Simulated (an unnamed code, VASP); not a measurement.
# K2S in two plane-wave programs

One calculation is typed for both programs; each brings its own data sets and cutoff. How far apart do they land? The cell is taken from a series of VASP runs on this material, whose earlier steps may have relaxed, scaled or displaced it; both programs get it as it stands.

Main program and level: unnamed code; plane waves, with VASP 6.6.1 beside it; relaxation of cell and atoms at LDA.

### Step 1. The structure

It takes space group Fm-3m (No. 225, cubic). The conventional cell has a = 7.199 Å, b = 7.199 Å, c = 7.199 Å, α = 90.00°, β = 90.00°, γ = 90.00°. Nearest to K lie 4 S at 3.12 Å. Nearest to S lie 8 K at 3.12 Å. Farther neighbours and most contacts between anions are not listed.

### Step 2. VASP: relaxation of cell and atoms, LDA

The relaxed volume is the usual yardstick between codes: its relative difference is about their pressure difference at one cell divided by the bulk modulus.

Lines of VASP's logs that name or quote its potential files are left out.

The input, INCAR:

```
SYSTEM = K2S
PREC = Accurate
ENCUT = 500
EDIFF = 1E-07
NELM = 100
ISMEAR = 0
SIGMA = 0.03
LREAL = .FALSE.
ALGO = Normal
GGA = CA
NBANDS = 18
LORBIT = 11
LWAVE = .FALSE.
LCHARG = .FALSE.
KPAR = 4
IBRION = 2
NSW = 50
ISIF = 3
EDIFFG = -0.002
```

The input, POSCAR:

```
K2S
1.0
    0.0000000000      3.5994272352      3.5994272352
    3.5994272352      0.0000000000      3.5994272352
    3.5994272352      3.5994272352      0.0000000000
K S
2 1
Direct
    0.7500000000      0.7500000000      0.7500000000
    0.2500000000      0.2500000000      0.2500000000
    0.0000000000      0.0000000000      0.0000000000
```

The input, KPOINTS:

```
Automatic mesh
0
Gamma
6 6 6
0 0 0
```

Potentials, in the order of the species: K_sv and S (LDA family, release 64).

Run with:

```sh
$ mpirun -np 4 vasp_std
```

Numbers of over 12 decimals in the logs are rounded to 6 here.

The program printed:

```text
[banner, memory and clock lines left out]
running    4 mpi-ranks, on    1 nodes
 distrk:  each k-point on    1 cores,    4 groups
 distr:  one band on    1 cores,    1 groups

 POSCAR found type information on POSCAR K S
 POSCAR found :  2 types and       3 ions
 LDA part: xc-table for (Slater(with rela. corr.)+CA(PZ))
 , standard interpolation
 POSCAR, INCAR and KPOINTS ok, starting setup
 FFT: planning ... GRIDC
 FFT: planning ... GRID_SOFT
 FFT: planning ... GRID
 WAVECAR not read
 entering main loop
       N       E                     dE             d eps       ncg     rms          rms(c)
DAV:   1     0.160225081381E+03    0.16023E+03   -0.10674E+04   576   0.112E+03
DAV:   2     0.241425551667E+01   -0.15781E+03   -0.15369E+03   622   0.339E+02
DAV:   3    -0.114411162123E+02   -0.13855E+02   -0.13811E+02  1038   0.733E+01
DAV:   4    -0.117860492690E+02   -0.34493E+00   -0.34474E+00   828   0.109E+01
DAV:   5    -0.117981112825E+02   -0.12062E-01   -0.12061E-01   934   0.141E+00    0.601E+00
DAV:   6    -0.105135532301E+02    0.12846E+01   -0.37578E+00   716   0.816E+00    0.524E+00
DAV:   7    -0.104222399579E+02    0.91313E-01   -0.90193E-01   742   0.344E+00    0.409E+00
DAV:   8    -0.104305521588E+02   -0.83122E-02   -0.36375E-01   628   0.259E+00    0.163E+00
DAV:   9    -0.104052867333E+02    0.25265E-01   -0.13314E-01   652   0.126E+00    0.523E-01
DAV:  10    -0.104069112412E+02   -0.16245E-02   -0.69459E-03   736   0.392E-01    0.150E-01
DAV:  11    -0.104068602415E+02    0.51000E-04   -0.11320E-03   808   0.116E-01    0.148E-01
DAV:  12    -0.104068818685E+02   -0.21627E-04   -0.89895E-05   686   0.462E-02    0.757E-02
DAV:  13    -0.104068822821E+02   -0.41363E-06   -0.36434E-05   864   0.268E-02    0.889E-03
DAV:  14    -0.104068829189E+02   -0.63678E-06   -0.14216E-06   722   0.928E-03    0.121E-02
DAV:  15    -0.104068826522E+02    0.26662E-06   -0.10123E-06   694   0.321E-03    0.588E-03
DAV:  16    -0.104068826371E+02    0.15175E-07   -0.15759E-07   512   0.203E-03
   1 F= -.10406883E+02 E0= -.10406883E+02  d E =-.104069E+02
 curvature:   0.00 expect dE= 0.000E+00 dE for cont linesearch  0.000E+00
 trial: gam= 0.00000 g(F)=  0.608E-50 g(S)=  0.283E-06 ort = 0.000E+00 (trialstep = 0.100E+01)
 search vector abs. value=  0.283E-06
 reached required accuracy - stopping structural energy minimisation
```

From OUTCAR (step 2):

```text
ion  position               nearest neighbor table
   1  0.750  0.750  0.750-   3 3.12   3 3.12   3 3.12   3 3.12   2 3.60   2 3.60   2 3.60   2 3.60
                             2 3.60   2 3.60
   2  0.250  0.250  0.250-   3 3.12   3 3.12   3 3.12   3 3.12   1 3.60   1 3.60   1 3.60   1 3.60
                             1 3.60   1 3.60
   3  0.000  0.000  0.000-   1 3.12   1 3.12   1 3.12   1 3.12   2 3.12   2 3.12   2 3.12   2 3.12

  LATTYP: Found a face centered cubic cell.
 ALAT       =     7.1988544704

 Subroutine GETGRP returns: Found 48 space group operations
 (whereof 48 operations were pure point group operations)

The static configuration has the point symmetry O_h .

 Found     16 irreducible k-points:

   k-points           NKPTS =     16   k-points in BZ     NKDIM =     16   number of bands    NBANDS=     18

   dimension x,y,z NGX =    40 NGY =   40 NGZ =   40
   dimension x,y,z NGXF=    80 NGYF=   80 NGZF=   80

   ENCUT  =  500.0 eV  36.75 Ry    6.06 a.u.   9.28  9.28  9.28*2*pi/ulx,y,z

   NELECT =      24.0000    total number of electrons

 k-points in reciprocal lattice and weights: Automatic mesh
   0.00000000  0.00000000  0.00000000       0.005
   0.16666667  0.00000000  0.00000000       0.037
   0.33333333  0.00000000  0.00000000       0.037
   0.50000000  0.00000000  0.00000000       0.019
   0.16666667  0.16666667  0.00000000       0.028
   0.33333333  0.16666667  0.00000000       0.111
   0.50000000  0.16666667  0.00000000       0.111
  -0.33333333  0.16666667  0.00000000       0.111
  -0.16666667  0.16666667  0.00000000       0.056
[...]
-0.33333333  0.33333333  0.16666667       0.111
  -0.33333333  0.50000000  0.16666667       0.056

 average (electrostatic) potential at core
       1 -35.8672       2 -35.8672       3 -89.4068

 E-fermi :  -0.1215

 k-point     1 :       0.0000    0.0000    0.0000
  band No.  band energies     occupation
    ...
      8     -12.5435      2.00000
      9      -9.9523      2.00000
     10      -0.6139      2.00000
     11      -0.6139      2.00000
     12      -0.6139      2.00000
     13       1.9944      0.00000
     14       4.9418      0.00000
     15       4.9418      0.00000
     16       7.2536      0.00000
     17       7.2536      0.00000
    ...

 k-point     2 :       0.1667    0.0000    0.0000
  band No.  band energies     occupation
    ...
      8     -12.5680      2.00000
      9      -9.8688      2.00000
     10      -0.8030      2.00000
     11      -0.5682      2.00000
     12      -0.5682      2.00000
     13       2.5974      0.00000
     14       5.0062      0.00000
     15       5.0062      0.00000
     16       6.6304      0.00000
     17       7.3787      0.00000
    ...

 k-point     3 :       0.3333    0.0000    0.0000
  band No.  band energies     occupation
    ...
      8     -12.6325      2.00000
      9      -9.7182      2.00000
     10      -0.9903      2.00000
     11      -0.4752      2.00000
     12      -0.4752      2.00000
     13       3.6557      0.00000
     14       5.2260      0.00000
     15       5.2260      0.00000
     16       5.6706      0.00000
     17       7.3052      0.00000
    ...

  Total       -0.0024237     -0.0024237     -0.0024237      0.0000000      0.0000000      0.0000000
  in kB       -0.0416345     -0.0416345     -0.0416345      0.0000000      0.0000000      0.0000000
  external PRESSURE =      -0.0416345 kB  Pullay stress =       0.0000000 kB

  energy-cutoff  :      500.00
  volume of cell :       93.27
      direct lattice vectors                 reciprocal lattice vectors
     0.000000000  3.599427235  3.599427235    -0.138910990  0.138910990  0.138910990
     3.599427235  0.000000000  3.599427235     0.138910990 -0.138910990  0.138910990
     3.599427235  3.599427235  0.000000000     0.138910990  0.138910990 -0.138910990

 POSITION                                       TOTAL-FORCE (eV/Angst)
 -----------------------------------------------------------------------------------
      5.39914      5.39914      5.39914        -0.000000     -0.000000     -0.000000
      1.79971      1.79971      1.79971         0.000000      0.000000      0.000000
      0.00000      0.00000      0.00000         0.000000      0.000000      0.000000
 -----------------------------------------------------------------------------------
    total drift:                               -0.000000     -0.000000      0.000000

  FREE ENERGIE OF THE ION-ELECTRON SYSTEM (eV)
  ---------------------------------------------------
  free  energy   TOTEN  =       -10.4068826371 eV

  energy  without entropy=      -10.4068826371  energy(sigma->0) =      -10.40688264

 reached required accuracy - stopping structural energy minimisation

 total charge
# of ion       s       p       d       tot
------------------------------------------
    1        1.968   5.561   0.044   7.573
    2        1.968   5.561   0.044   7.573
    3        1.316   2.402   0.000   3.717
--------------------------------------------------
tot          5.252  13.524   0.087  18.864

[... 3 further parts left out ...]
```

### Step 3. The unnamed code: relaxation of cell and atoms, LDA

The unnamed code runs on its default PAW (the set named soft_2) files.

The same cell, functional (in two slightly different forms), mesh and smearing now go to the unnamed code, which takes its cutoff from its data sets.

The input, input.yaml:

```yaml
crystal:
  lattice:
    - [0.0, 3.5994272352, 3.5994272352]
    - [3.5994272352, 0.0, 3.5994272352]
    - [3.5994272352, 3.5994272352, 0.0]
  atoms:
    - { symbol: K, position: [0.75, 0.75, 0.75] }
    - { symbol: K, position: [0.25, 0.25, 0.25] }
    - { symbol: S, position: [0.0, 0.0, 0.0] }
hamiltonian:
  xc: lda
  pseudopotentials: { kind: paw }
kpoints:
  mp_grid: { grid: [6, 6, 6] }
scf:
  occupations: { method: gaussian, width: 0.03 }
relax:
  f_tol: 0.01
  max_steps: 60
  cell: { stress_tol: 0.05 }
output:
  forces: true
  stress: true
```

Run with:

```sh
$ dft run input.yaml --threads 4 --pin off --max-ram 9216MiB --backend cpu --events-out ev --progress --plain --runs-dir out
```

The program printed:

```text
Engine: dft, aarch64-unknown-linux-gnu
Pseudopotentials: kind: paw
Pseudopotential: K, paw, valence charge 9, recommended cutoff 420 eV (normal), K.paw
Pseudopotential: S, paw, valence charge 6, recommended cutoff 420 eV (normal), S.paw
Functional definition: SPW92
  exchange = slater_x
  correlation = pw_c
Crystal: 3 atoms, lattice volume = 93.267 Å³
Basis set: ecut = 420 eV, 1837 PW (Γ)
Bands: 16, of which v1, the nominal top of the filled ones, is band 12 counted from 1 (11 counted from 0)
Symmetry: 48 space group operations
Space group: Fm-3m (ITA 225), of the structure as read, at distance tolerance 4.5e-5 Å
k-points: 16 of 216
Non-local potential: K, projectors of the file, l = 0: 3, l = 1: 2, l = 2: 2
Non-local potential: S, projectors of the file, l = 0: 2, l = 1: 2, l = 2: 2
PAW form: soft (Blöchl's): semilocal exchange-correlation on the pseudo side does not see the compensation charge
PAW frozen core: K, regenerated for the run's functional, and the local potential with it (the file was generated under x = pbe(κ = 0.804, μ = 0.219515), c = pbe(β = 0.066725))
PAW frozen core: S, regenerated for the run's functional, and the local potential with it (the file was generated under x = pbe(κ = 0.804, μ = 0.219515), c = pbe(β = 0.066725))
PAW one-centre angular grid: K, 110 points (default); XC on 64 Gauss nodes
PAW one-centre angular grid: S, 110 points (default); XC on 64 Gauss nodes
Initial density: superposition of atomic densities (neutral atoms: chi_scale 0, normalization atom), corrected by the library's trained network
Initial wavefunctions: pseudopotential atomic-orbital guess
Functional: x = slater, c = lda
SCF iter   1: F=—  HF=-3865.454157 eV  |F-HF|=—  |Δ(HF+E_count)|=         —  Δρ=5.47e-3  dr2=2.66e-2  ethr=1.77e-3  ⟨swp⟩=6.3  Hψ=1440  notcnv=0
preconditioner: auto → none  [insulator: Δε(μ)=2.204 eV  Ē_g=13.773 eV  σ=0.030 eV  W_gap=1.00  n_scr=14 (ndim 8)  ℏωp=17.2 eV  f_vac=0.125  D(μ)=0.00/eV (n_scr^D=0)  ε∞_Penn≈2.6]
SCF iter   2: F=—  HF=-3865.444953 eV  |F-HF|=—  |Δ(HF+E_count)|=   9.20e-3  Δρ=2.67e-3  dr2=3.24e-3  ethr=1.11e-4  ⟨swp⟩=2.6  Hψ=564  notcnv=0
SCF iter   3: F=—  HF=-3865.443994 eV  |F-HF|=—  |Δ(HF+E_count)|=   9.58e-4  Δρ=1.16e-3  dr2=8.54e-4  ethr=1.35e-5  ⟨swp⟩=2.0  Hψ=320  notcnv=0
SCF iter   4: F=—  HF=-3865.443748 eV  |F-HF|=—  |Δ(HF+E_count)|=   2.46e-4  Δρ=1.48e-4  dr2=1.57e-5  ethr=3.56e-6  ⟨swp⟩=2.0  Hψ=302  notcnv=0
SCF iter   5: F=—  HF=-3865.443744 eV  |F-HF|=—  |Δ(HF+E_count)|=   4.37e-6  Δρ=1.79e-5  dr2=1.73e-7  ethr=6.56e-8  ⟨swp⟩=2.1  Hψ=328  notcnv=0
SCF iter   6: F=-3865.443744 eV  HF=-3865.443744 eV  |F-HF|=3.08e-9  |Δ(HF+E_count)|=   8.60e-8  Δρ=2.10e-6  dr2=5.07e-9  ethr=4.17e-10  ⟨swp⟩=4.0  Hψ=887  notcnv=0
SCF 1 converged in 6 iterations: F = -3865.443744 eV  dr2 = 5.07e-9
  greatest PAW one-centre occupation: 0.985 electrons in one spin orbital (limit 2), on the K atom at site 1 (counted from 0), in its partial waves of l = 0
relax step   1: F+E_penalty+E_count = -3865.44374407 eV  Δ(F+E_penalty+E_count) = +0.000e0 eV  max|allowed force component| = 1.349e-17 eV/Å  Δτ_max = 0.0000 Å  P = -0.083 GPa  Ω = 93.267 Å³  (6 SCF iters, dr2 threshold 1.00e-7 eV, accepted)
[...]
relax step   2: F+E_penalty+E_count = -3865.44382614 eV  Δ(F+E_penalty+E_count) = -8.207e-5 eV  max|allowed force component| = 4.009e-17 eV/Å  Δτ_max = 0.0000 Å  P = -0.029 GPa  Ω = 93.051 Å³  energy of the carried Pulay correction = +6.405e-6 eV  (5 SCF iters, dr2 threshold 1.72e-8 eV, accepted)
[...]
relax step   3: F+E_penalty+E_count = -3865.44381930 eV  Δ(F+E_penalty+E_count) = +6.844e-6 eV  max|allowed force component| = 6.785e-17 eV/Å  Δτ_max = 0.0000 Å  P = -0.029 GPa  Ω = 93.051 Å³  stress off target by 2.90e-2 GPa  SCF on the basis re-selected at this cell (its energy is not comparable with the rows above)  (4 SCF iters)
basis re-selected at this cell: Δ(F+E_penalty+E_count) = +6.844e-6 eV, ΔP = -0.000 GPa vs the last step (what re-selecting the basis moved, of the pressure what is left beyond the Pulay correction that the steps carried, after the strain that the cell walked since its last selection, with what the two solves' SCF thresholds leave and, on support functions, any second-order correction that the steps lacked; it is no m [...]
SCF converged after 4 iterations
Free energy (F): -3865.443819 eV
Harris-Foulkes:  -3865.443819 eV  (|F-HF|=2.73e-12)
Internal energy: -3865.443819 eV  (E = F + TS)
E sigma→0 (E₀):  -3865.443819 eV
Fermi energy:    4.051593 eV
--- Per-component energies (eV) ---
  E_band       = -215.098338
  E_kinetic    = 616.321286
  E_local      = -1324.172135  (includes V_loc(G=0)·N_el)
  E_nonlocal   = 60.425584
  E_hartree    = 457.676031
  E_xc         = -363.365408
  E_vxc        = -416.323135  (∫ρ·V_xc dr)
  E_paw        = -2054.296588  (= ΣΔE_a)
  E_vpaw       = -66.701963  (= ΣTr[D̂ρ^β])
  E_aug_tail   = -0.000005  (compensation charges beyond the density's cutoff)
  E_ewald      = -1258.700783
  E_core_change = 0.668197  (= ΣΔE_core)
  E_smearing   = -0.000000  (= −TS)
  E_closure    = 0.000000  (closes the sum)
  Σ components = -3865.443819   (vs F -3865.443819, Δ=0.00e0)
--- Forces (eV/Å), atoms counted from 1 ---
  atom   1  K     -0.00000000    -0.00000000    -0.00000000
  atom   2  K      0.00000000     0.00000000     0.00000000
  atom   3  S     -0.00000000    -0.00000000     0.00000000
  max |Σ_I F_I| component: 9.25e-18 eV/Å
--- Stress (GPa, compression-positive) ---
       -0.028955      -0.000000      -0.000000
       -0.000000      -0.028955       0.000000
       -0.000000       0.000000      -0.028955
  P = ⅓ Tr σ = -0.0290 GPa (-0.290 kbar)
--- Relaxed structure (2 steps of the walk, 2 accepted, 1 SCFs on fresh bases) ---
  F+E_penalty+E_count = -3865.44381930 eV   max|allowed force component| = 6.785e-17 eV/Å   (the final SCF, on the basis selected at the relaxed cell)
  cell:  # Å, volume = 93.0511 Å³
    - [0, 3.596642, 3.596642]
    - [3.596642, 0, 3.596642]
    - [3.596642, 3.596642, 0]
  atoms:
    - { symbol: K, position: [0.750000, 0.750000, 0.750000] }
    - { symbol: K, position: [0.250000, 0.250000, 0.250000] }
    - { symbol: S, position: [0, 0, 0] }
```

Elapsed: 1.6 s, on 4 threads of Arm Neoverse V1, shared host; peak memory 0.35 GiB; 4.3 s of CPU time.

### Step 4. Comparison

Known differences besides the potentials themselves: the two LDA forms differ slightly; both relaxations stop at a tolerance, which leaves soft axes loose, and VASP keeps its plane-wave basis; the cutoff is 420 eV in the unnamed code and 500 eV in VASP; VASP's log shows a relativistic correction to its local exchange, the unnamed code's none; the unnamed code adds a Pulay correction to the stress that steers its cell, VASP none. Total energies have different zeros and are not compared.

Both answers:

| quantity | unnamed code | VASP | difference |
| --- | --- | --- | --- |
| volume (Å³) | 93.05 | 93.27 | -0.23 % |
| edge a after relaxation, in the typed setting (Å) | 5.086 | 5.090 | -0.08 % |

The walks stopped with -0.03 GPa left in the unnamed code and 0.00 GPa in VASP; each walk ends within a tolerance, so the volume difference is uncertain by about these residues over the bulk modulus, most in soft cells.

### Step 5. What came out

* difference in volume (relaxation of cell and atoms, LDA): -0.23 %

In words: The difference in volume is -0.23 % (relaxation of cell and atoms, LDA), within the 1.2 % picked in this series as the mark of a large difference, as far as the stopping tolerances let one tell. How closely two codes agree says nothing of how well the functional describes the real material.

[Lines on the potential files, build, host, timing and source positions are cut from VASP's logs without a mark.]

[Logs are printed without paths, hosts, clocks, repeated set-up lines and the standing remarks that a program may print on its own settings, such as how far it seeks lower states.]

[Hosts, paths, dates, database ids (printed as entryN), source tags and the programs' standing remarks are cut or masked in the printed files.]
